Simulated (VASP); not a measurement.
A run of VASP 6.6.1:

INCAR

```
  ALGO = Normal
  EDIFF = 1E-6
  ENCUT = 520
  GGA = PE
  ISIF = 2
  ISMEAR = 0
  LASPH = True
  LCHARG = False
  LREAL = False
  LWAVE = False
  NBANDS = 28
  NELM = 100
  PREC = Accurate
  SIGMA = 0.1
```

KPOINTS

```
k-points
0
Gamma
  8 8 8
```

The input POSCAR:

```
Ge2Mo
1.0
   -1.6600964644      1.6600964644      4.0931896642
    1.6600964644     -1.6600964644      4.0931896642
    1.6600964644      1.6600964644     -4.0931896642
Ge Mo
2 1
Direct
    0.6616742900      0.6616742900      0.0000000000
    0.3383257100      0.3383257100      0.0000000000
    0.0000000000      0.0000000000      0.0000000000
```

Potentials or basis: VASP PAW PBE potentials, release 64 (Ge_d, Mo_sv).

Launch:

```console
$ cat potpaw_PBE.64/Ge_d/POTCAR potpaw_PBE.64/Mo_sv/POTCAR > POTCAR
$ mpirun -np 1 vasp_std > vasp.out
```

Hardware: 1 thread of Intel(R) Xeon(R) Platinum 8488C (Sapphire Rapids), with other jobs on the host.

Estimate the wall time of this run.

Wall time 65 s on 1 thread of Intel(R) Xeon(R) Platinum 8488C (Sapphire Rapids), on a shared host, peak memory 0.23 GiB. Counts: scf iterations 13, k points 59.
